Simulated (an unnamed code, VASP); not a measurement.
**Cross-check of Al2O3 (amorphous Al2O3) between VASP and the unnamed code**

Aim: how closely do two programs agree when they are given the same cell, functional and k mesh? The cell is taken from a series of runs on this material, whose earlier steps may have relaxed, scaled, displaced or heated it; both programs get it as it stands.

Program: the unnamed code. Level of theory: plane waves, with VASP 6.6.1 beside it; PBE. Results are calculated unless marked as measured.

### Step 1. Set-up

The cell holds 155 atoms: 62 Al and 93 O. Cell: a = 12.482 Å, b = 12.482 Å, c = 12.482 Å, α = 90.0°, β = 90.0°, γ = 90.0°. As first built, before any earlier steps moved the atoms or strained the cell (in the runner's words): 155 atoms (62 Al, 93 O) placed at random at 2.7 g/cm^3, melted at 5000 K for 10 ps at fixed volume with the Morse and Coulomb pair potential with partial charges (Pedone, Malavasi, Menziani, Cormack and Segre, J. Phys. Chem. B 110, 11780 (2006)). Quenched from 5000 K to 300 K at 20 K/ps and fixed volume, held 5 ps, then minimised at fixed cell.

### Step 2. The unnamed code: single point, PBE

The unnamed code runs on its default PAW (the set named soft_2) files.

A single point takes one fixed geometry, so differences don't come from the geometry; what else differs is listed under the comparison.

Input file input.yaml:

```yaml
crystal:
  lattice:
    - [12.4819, 0.0, 0.0]
    - [0.0, 12.4819, 0.0]
    - [0.0, 0.0, 12.4819]
  atoms:
    - { symbol: Al, position: [0.30609, 0.6718, 0.01711] }
    - { symbol: Al, position: [0.85513, 0.92893, 0.46572] }
    - { symbol: Al, position: [0.19115, 0.59044, 0.81294] }
    - { symbol: Al, position: [0.4377, 0.87774, 0.52973] }
    - { symbol: Al, position: [0.03033, 0.75476, 0.6901] }
    - { symbol: Al, position: [0.56497, 0.34836, 0.94817] }
    - { symbol: Al, position: [0.94435, 0.84363, 0.90001] }
    - { symbol: Al, position: [0.05798, 0.58237, 0.48744] }
    - { symbol: Al, position: [0.25977, 0.24448, 0.41763] }
    - { symbol: Al, position: [0.82446, 0.22333, 0.2329] }
    - { symbol: Al, position: [0.42894, 0.92616, 0.25997] }
    - { symbol: Al, position: [0.63069, 0.70351, 0.57716] }
    - { symbol: Al, position: [0.18955, 0.06246, 0.18651] }
    - { symbol: Al, position: [0.20408, 0.22028, 0.97983] }
    - { symbol: Al, position: [0.44825, 0.43373, 0.4968] }
    - { symbol: Al, position: [0.07549, 0.31655, 0.56523] }
    - { symbol: Al, position: [0.32079, 0.0111, 0.97308] }
    - { symbol: Al, position: [0.94003, 0.02116, 0.16351] }
    - { symbol: Al, position: [0.18916, 0.85201, 0.53036] }
    - { symbol: Al, position: [0.78964, 0.87815, 0.73863] }
    - { symbol: Al, position: [0.61164, 0.54608, 0.35168] }
    - { symbol: Al, position: [0.58615, 0.72809, 0.7855] }
    - { symbol: Al, position: [0.62793, 0.30712, 0.34836] }
    - { symbol: Al, position: [0.40337, 0.65878, 0.24319] }
    - { symbol: Al, position: [0.74523, 0.93153, 0.01964] }
    - { symbol: Al, position: [0.27214, 0.00544, 0.39422] }
    - { symbol: Al, position: [0.04421, 0.16731, 0.76417] }
    - { symbol: Al, position: [0.4653, 0.19744, 0.47811] }
    - { symbol: Al, position: [0.08841, 0.4262, 0.28973] }
    - { symbol: Al, position: [0.23808, 0.1118, 0.61783] }
[... 119 atom lines left out ...]
    - { symbol: O, position: [0.81895, 0.41081, 0.49769] }
    - { symbol: O, position: [0.70012, 0.3813, 0.91834] }
    - { symbol: O, position: [0.60421, 0.35667, 0.22319] }
    - { symbol: O, position: [0.07768, 0.50914, 0.81279] }
    - { symbol: O, position: [0.74517, 0.60198, 0.5896] }
    - { symbol: O, position: [0.32905, 0.1556, 0.93962] }
kpoints:
  mp_grid: { grid: [1, 1, 1] }
hamiltonian:
  xc: pbe
scf:
  occupations: { method: fixed }
output:
  forces: true
  stress: true
  populations: true
  dos:
    method: { smearing: { sigma: 0.08 } }
    de: 0.1
    projected: { site_lists: { Al: [Al], O: [O] } }
  eigenvalues: true
  write_density: true
  write_potential: true
  volumetric_format: npy
```

Run with:

```
$ dft run input.yaml --threads 4 --pin off --max-ram 8192MiB --backend cpu --events-out ev --progress --plain --runs-dir out
```

Numbers of over 12 decimals in the logs are rounded to 6 here.

Log:

```text
Engine: dft, aarch64-unknown-linux-gnu
Pseudopotentials: kind: paw
Pseudopotential: Al, paw, valence charge 3, recommended cutoff 420 eV (normal), Al.paw
Pseudopotential: O, paw, valence charge 6, recommended cutoff 420 eV (normal), O.paw
Functional definition: PBE
  parameter kappa = 0.804
  parameter beta = 0.066725
  exchange = pbe_x(kappa = kappa, mu = beta*pi^2/3)
  correlation = pbe_c(beta = beta)
Crystal: 155 atoms, lattice volume = 1944.653 Å³
Basis set: ecut = 420 eV, 38089 PW (Γ), exchange–correlation on 180×180×180 points (8 copies of the dense FFT grid, shifted against one another)
Bands: 527, of which v1, the nominal top of the filled ones, is band 372 counted from 1 (371 counted from 0)
Symmetry: 1 space group operations
Space group: P1 (ITA 1), of the structure as read, at distance tolerance 1.2e-4 Å
k-points: 1
Non-local potential: Al, projectors of the file, l = 0: 2, l = 1: 2, l = 2: 1
Non-local potential: O, projectors of the file, l = 0: 2, l = 1: 2, l = 2: 1
PAW form: soft (Blöchl's): semilocal exchange-correlation on the pseudo side does not see the compensation charge
PAW one-centre angular grid: Al, 110 points (default); XC on 64 Gauss nodes
PAW one-centre angular grid: O, 110 points (default); XC on 64 Gauss nodes
Initial density: superposition of atomic densities (neutral atoms: chi_scale 0, normalization atom), corrected by the library's trained network
Initial wavefunctions: pseudopotential atomic-orbital guess
Functional: x = pbe(κ = 0.804, μ = 0.219515), c = pbe(β = 0.066725)
SCF iter   1: F=—  HF=-86307.203785 eV  |F-HF|=—  |Δ(HF+E_count)|=         —  Δρ=2.31e-3  dr2=1.99e-1  ethr=1.77e-3  ⟨swp⟩=5.0  Hψ=1905  notcnv=0  defer=151
preconditioner: auto → Resta (q_TF=auto, 2.325 Å⁻¹)  ε∞=3.3  [insulator: Δε(μ)=3.215 eV  Ē_g=15.157 eV  n_scr=436 (ndim 8)  ℏωp=23.0 eV  f_vac=0.081  ε∞_Penn≈3.3]
SCF iter   2: F=—  HF=-86307.177512 eV  |F-HF|=—  |Δ(HF+E_count)|=   2.63e-2  Δρ=1.29e-3  dr2=4.94e-2  ethr=2.68e-5  ⟨swp⟩=2.0  Hψ=787  notcnv=0  defer=153
SCF iter   3: F=—  HF=-86307.175531 eV  |F-HF|=—  |Δ(HF+E_count)|=   1.98e-3  Δρ=5.99e-4  dr2=1.37e-2  ethr=6.64e-6  ⟨swp⟩=3.0  Hψ=668  notcnv=0  defer=153
SCF iter   4: F=—  HF=-86307.173487 eV  |F-HF|=—  |Δ(HF+E_count)|=   2.04e-3  Δρ=2.00e-4  dr2=9.38e-4  ethr=1.84e-6  ⟨swp⟩=3.0  Hψ=664  notcnv=0  defer=153
SCF iter   5: F=—  HF=-86307.173652 eV  |F-HF|=—  |Δ(HF+E_count)|=   1.66e-4  Δρ=1.45e-4  dr2=3.31e-4  ethr=1.26e-7  ⟨swp⟩=2.0  Hψ=694  notcnv=0  defer=153
SCF iter   6: F=—  HF=-86307.173617 eV  |F-HF|=—  |Δ(HF+E_count)|=   3.56e-5  Δρ=3.09e-5  dr2=2.16e-5  ethr=4.46e-8  ⟨swp⟩=2.0  Hψ=694  notcnv=0  defer=148
SCF iter   7: F=—  HF=-86307.177512 eV  |F-HF|=—  |Δ(HF+E_count)|=   3.90e-3  Δρ=1.28e-5  dr2=3.13e-6  ethr=2.91e-9  ⟨swp⟩=2.0  Hψ=899  notcnv=0  defer=148
SCF iter   8: F=—  HF=-86307.177514 eV  |F-HF|=—  |Δ(HF+E_count)|=   2.18e-6  Δρ=9.20e-6  dr2=1.35e-6  ethr=4.21e-10  ⟨swp⟩=2.0  Hψ=751  notcnv=0  defer=148
SCF iter   9: F=-86307.177514 eV  HF=-86307.177514 eV  |F-HF|=3.12e-8  |Δ(HF+E_count)|=   2.45e-8  Δρ=1.82e-6  dr2=6.39e-8  ethr=1.34e-11  ⟨swp⟩=23.0  Hψ=5045  notcnv=0
SCF 1 converged in 9 iterations: F = -86307.177514 eV  dr2 = 6.39e-8
  greatest PAW one-centre occupation: 0.863 electrons in one spin orbital (limit 2), on the O atom at site 130 (counted from 0), in its partial waves of l = 0
SCF converged after 9 iterations
Free energy (F): -86307.177514 eV
Harris-Foulkes:  -86307.177514 eV  (|F-HF|=3.12e-8)
Internal energy: -86307.177514 eV  (E = F + TS)
E sigma→0 (E₀):  -86307.177514 eV
Fermi energy:    4.007525 eV
--- Per-component energies (eV) ---
  E_band       = -2170.702084
  E_kinetic    = 18060.112739
  E_local      = -45266.595031  (includes V_loc(G=0)·N_el)
  E_nonlocal   = 5054.231205
  E_hartree    = 17123.085452
  E_xc         = -9405.112849
  E_vxc        = -10653.329346  (∫ρ·V_xc dr)
  E_paw        = -43734.615352  (= ΣΔE_a)
  E_vpaw       = -3611.515305  (= ΣTr[D̂ρ^β])
  E_aug_tail   = 0.233780  (compensation charges beyond the density's cutoff)
  E_ewald      = -28138.517457
  E_smearing   = -0.000000  (= −TS)
  E_closure    = -0.000000  (closes the sum)
  Σ components = -86307.177514   (vs F -86307.177514, Δ=0.00e0)
--- Forces (eV/Å), atoms counted from 1 ---
  atom   1  Al     0.00734870    -0.00046332     0.00691155
  atom   2  Al    -0.02644854    -0.00868199     0.00248111
  atom   3  Al     0.01654808    -0.00383616    -0.02230195
  atom   4  Al     0.00498604     0.00367473     0.00041833
  atom   5  Al     0.01066108     0.00105811    -0.02082409
  atom   6  Al    -0.00784971    -0.00783949    -0.00967800
  atom   7  Al    -0.00367886     0.00533963    -0.00899762
  atom   8  Al    -0.00479494    -0.00870907    -0.00059358
  atom   9  Al     0.00942426     0.00454773     0.00799179
  atom  10  Al    -0.00103371     0.00557593    -0.00060735
[...]
-0.927644      -0.747249      -1.342477
  P = ⅓ Tr σ = -1.9602 GPa (-19.602 kbar)
--- Band table (eV) ---
  k-point 0: bands = [... 368 lower, 3.7565, 3.7639, 3.8792, 4.0075, 7.0717, 8.4823, 8.5832, 8.6789, ... 151 higher]
--- Löwdin populations: 155 sites ---
  site symbol       q [e]
     0     Al      1.6290
     1     Al      1.6657
     2     Al      1.6187
     3     Al      1.6351
     4     Al      1.6229
     5     Al      1.6121
     6     Al      1.6314
     7     Al      1.6686
     8     Al      1.6504
     9     Al      1.6131
    10     Al      1.6218
    11     Al      1.6790
    12     Al      1.6584
    13     Al      1.6312
    14     Al      1.5988
    15     Al      1.6325
    16     Al      1.6350
    17     Al      1.6473
    18     Al      1.6586
    19     Al      1.6479
    20     Al      1.6694
    21     Al      1.6143
    22     Al      1.6360
    23     Al      1.6095
[...]
147      O      6.8312
   148      O      6.8537
   149      O      6.8460
   150      O      6.8588
   151      O      6.8713
   152      O      6.8653
   153      O      6.8335
   154      O      6.8360
  spilling = 0.008484 (of n_electrons = 744.000000)
```

Run time: 53 s. Hardware: 4 threads of Arm Neoverse V2, shared host; peak memory 2.8 GiB.

### Step 3. VASP: single point, PBE

The same cell, functional and mesh now go to VASP, with its own data sets.

Lines of VASP's logs that name or quote its potential files are left out.

Input file INCAR:

```
SYSTEM = Al2O3
PREC = Accurate
ENCUT = 600
EDIFF = 1E-06
NELM = 120
ISMEAR = 0
SIGMA = 0.01
LREAL = Auto
ALGO = Normal
GGA = PE
NBANDS = 480
LORBIT = 11
LWAVE = .FALSE.
LCHARG = .FALSE.
ISIF = 2
LASPH = .TRUE.
GGA_COMPAT = .FALSE.
EFERMI = MIDGAP
```

Input file POSCAR:

```
Al2O3
1.0
   12.4819000000      0.0000000000      0.0000000000
    0.0000000000     12.4819000000      0.0000000000
    0.0000000000      0.0000000000     12.4819000000
Al O
62 93
Direct
    0.3060900000      0.6718000000      0.0171100000
    0.8551300000      0.9289300000      0.4657200000
    0.1911500000      0.5904400000      0.8129400000
    0.4377000000      0.8777400000      0.5297300000
    0.0303300000      0.7547600000      0.6901000000
    0.5649700000      0.3483600000      0.9481700000
    0.9443500000      0.8436300000      0.9000100000
    0.0579800000      0.5823700000      0.4874400000
    0.2597700000      0.2444800000      0.4176300000
    0.8244600000      0.2233300000      0.2329000000
    0.4289400000      0.9261600000      0.2599700000
    0.6306900000      0.7035100000      0.5771600000
    0.1895500000      0.0624600000      0.1865100000
    0.2040800000      0.2202800000      0.9798300000
    0.4482500000      0.4337300000      0.4968000000
    0.0754900000      0.3165500000      0.5652300000
    0.3207900000      0.0111000000      0.9730800000
    0.9400300000      0.0211600000      0.1635100000
    0.1891600000      0.8520100000      0.5303600000
    0.7896400000      0.8781500000      0.7386300000
    0.6116400000      0.5460800000      0.3516800000
    0.5861500000      0.7280900000      0.7855000000
    0.6279300000      0.3071200000      0.3483600000
    0.4033700000      0.6587800000      0.2431900000
    0.7452300000      0.9315300000      0.0196400000
    0.2721400000      0.0054400000      0.3942200000
    0.0442100000      0.1673100000      0.7641700000
    0.4653000000      0.1974400000      0.4781100000
    0.0884100000      0.4262000000      0.2897300000
    0.2380800000      0.1118000000      0.6178300000
[... 119 atom lines left out ...]
    0.8189500000      0.4108100000      0.4976900000
    0.7001200000      0.3813000000      0.9183400000
    0.6042100000      0.3566700000      0.2231900000
    0.0776800000      0.5091400000      0.8127900000
    0.7451700000      0.6019800000      0.5896000000
    0.3290500000      0.1556000000      0.9396200000
```

Input file KPOINTS:

```
Automatic mesh
0
Gamma
1 1 1
0 0 0
```

Potentials, in the order of the species: Al and O (PBE family, release 64).

Run with:

```
$ export OMP_NUM_THREADS=3
$ mpirun -np 1 vasp_gam
```

Log:

```text
[banner, memory and clock lines left out]
running    1 mpi-ranks, on    1 nodes
[...]
Offloading initialized ...    1 GPUs detected
[...]
LDA part: xc-table for (Slater+PW92), standard interpolation
 POSCAR, INCAR and KPOINTS ok, starting setup
[...]
entering main loop
       N       E                     dE             d eps       ncg     rms          rms(c)
DAV:   1     0.693117078825E+04    0.69312E+04   -0.46096E+05   968   0.169E+03
DAV:   2    -0.636973185339E+03   -0.75681E+04   -0.73053E+04  1208   0.373E+02
DAV:   3    -0.129734639886E+04   -0.66037E+03   -0.65553E+03  1136   0.116E+02
DAV:   4    -0.131099697872E+04   -0.13651E+02   -0.13590E+02  1120   0.182E+01
[...]
DAV:  16    -0.113802921265E+04    0.11347E-05   -0.12327E-04  1112   0.324E-02    0.166E-02
DAV:  17    -0.113802921197E+04    0.67697E-06   -0.55821E-05  1160   0.144E-02    0.853E-03
DAV:  18    -0.113802921211E+04   -0.13214E-06   -0.82390E-06  1112   0.498E-03
   1 F= -.11380292E+04 E0= -.11380292E+04  d E =0.000000E+00
```

OUTCAR, selected parts (step 3):

```text
  Total      -36.3432154    -26.1532466    -19.6738245      1.1510373     -9.1413457    -11.3707617
  in kB      -29.9427603    -21.5473613    -16.2090395      0.9483265     -7.5314503     -9.3682408
  external PRESSURE =     -22.5663870 kB  Pullay stress =       0.0000000 kB

  FREE ENERGIE OF THE ION-ELECTRON SYSTEM (eV)
  ---------------------------------------------------
  free  energy   TOTEN  =     -1138.0292121066 eV

  energy  without entropy=    -1138.0292121066  energy(sigma->0) =    -1138.02921211

[... 3 further parts left out ...]
[key lines of the parts left out:]
E-fermi :   4.4498
```

The run ends at a pressure of -2.26 GPa, with forces up to 0.047 eV/Å.

### Step 4. Differences

Known differences besides the potentials themselves: fixed occupations in the unnamed code, narrow Gaussian smearing in VASP; the cutoff is 420 eV in the unnamed code and 600 eV in VASP (PREC = Accurate, projectors in real space). Total energies have different zeros and are not compared.

Both answers:

```tsv
quantity	unnamed code	VASP	difference
pressure (GPa)	-1.96	-2.26	+0.30
gap on the k mesh (eV)	3.064	3.053	+0.011
```

The largest component of a force difference here is 38 meV/Å. A gap on the mesh is an upper bound, since the band edges may lie between its points.

### Step 5. What came out

```json
{
  "difference in gap on the k mesh (single point, PBE)": "0.011 eV",
  "r.m.s. force difference (single point, PBE)": "9.9 meV/Å"
}
```

The r.m.s. force difference is 9.9 meV/Å (single point, PBE), within the 12 meV/Å picked in this series as the mark of a large difference. Such differences can come from data sets, numerical settings and the points named under the comparisons, not from the functional's error against experiment.

[Lines on the potential files, build, host, timing and source positions are cut from VASP's logs without a mark.]

[Logs are printed without paths, hosts, clocks, repeated set-up lines and the standing remarks that a program may print on its own settings, such as how far it seeks lower states.]

[Hosts, paths, dates, database ids (printed as entryN), source tags and the programs' standing remarks are cut or masked in the printed files.]

[VASP runs that did not converge can be left out without a line of their own.]
